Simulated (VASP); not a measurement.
Wanted: the native input for a VASP 6.6.1 run.

* Task: relaxation of cell and atoms
* Functional: PBE
* Potentials or basis: VASP PAW PBE potentials, release 64 (Pr_3, Si), 4f in core
* Cutoff: 500 eV
* k mesh: 4 × 4 × 6
* Occupations: gaussian, width 0.1 eV
* Spin: no spin polarisation
* Dipole correction: no
* Further INCAR settings: ALGO = Normal; EDIFF = 1e-07; IBRION = 2; EDIFFG = -0.04; NSW = 90; ISIF = 3

The structure of PrSi3 lies in POSCAR:

```
PrSi3
1.0
    4.7978572300      0.0000000000      0.0000000000
    0.0000000000      4.7978572300      0.0000000000
    0.0000000000      0.0000000000      3.3718546500
Pr Si
1 3
Direct
    0.0000000000      0.0000000000      0.0000000000
    0.5000000000      0.5000000000      0.0000000000
    0.5000000000      0.0000000000      0.5000000000
    0.0000000000      0.5000000000      0.5000000000
```

The cell was built from a structure type or drawn by symmetry, and may not be a known phase.

These files were run (other wordings do the same):

INCAR

```
ALGO = Normal
EDIFF = 1E-7
EDIFFG = -0.04
ENCUT = 500
GGA = PE
GGA_COMPAT = F
IBRION = 2
ISIF = 3
ISMEAR = 0
LASPH = T
LCHARG = F
LMAXMIX = 6
LREAL = F
LWAVE = F
NELM = 200
NELMIN = 4
NSW = 90
PREC = Accurate
SIGMA = 0.1
```

KPOINTS

```
k-points
0
Gamma
  4 4 6
```

Potentials or basis: VASP PAW PBE potentials, release 64 (Pr_3, Si), 4f in core.

The run is started by

```sh
$ cat potpaw_PBE.64/Pr_3/POTCAR potpaw_PBE.64/Si/POTCAR > POTCAR
$ mpirun -np 1 vasp_std > vasp.out
```

It gave:

| Property | Result |
| --- | --- |
| Relaxed volume | 19.48 Å³/atom |
| Relaxed cell | a = 4.224 Å, b = 4.224 Å, c = 4.367 Å, α = 90.00°, β = 90.00°, γ = 90.00° |
| Space group after relaxing (to 0.1 Å) | P4/mmm (No. 123) |
| Energy gained by relaxing | 263.3 meV/atom |
| Ionic steps | 15 |
| Pressure after relaxing | 0.0 GPa |
| Band gap on the k mesh | zero (an odd number of electrons rules out a gap without spin polarisation) |

Caveat: a cell axis changed by over 15 % at a fixed basis, so the end point is rough; spin-orbit coupling is left out, which moves the levels of the heavy elements; the 4f electrons are frozen in the core, so they carry no moment and show no levels.

It took 3.1 min on 1 thread of AMD EPYC 9R45 96-Core Processor (Zen 5), with other jobs on the host, peak memory 0.18 GiB.
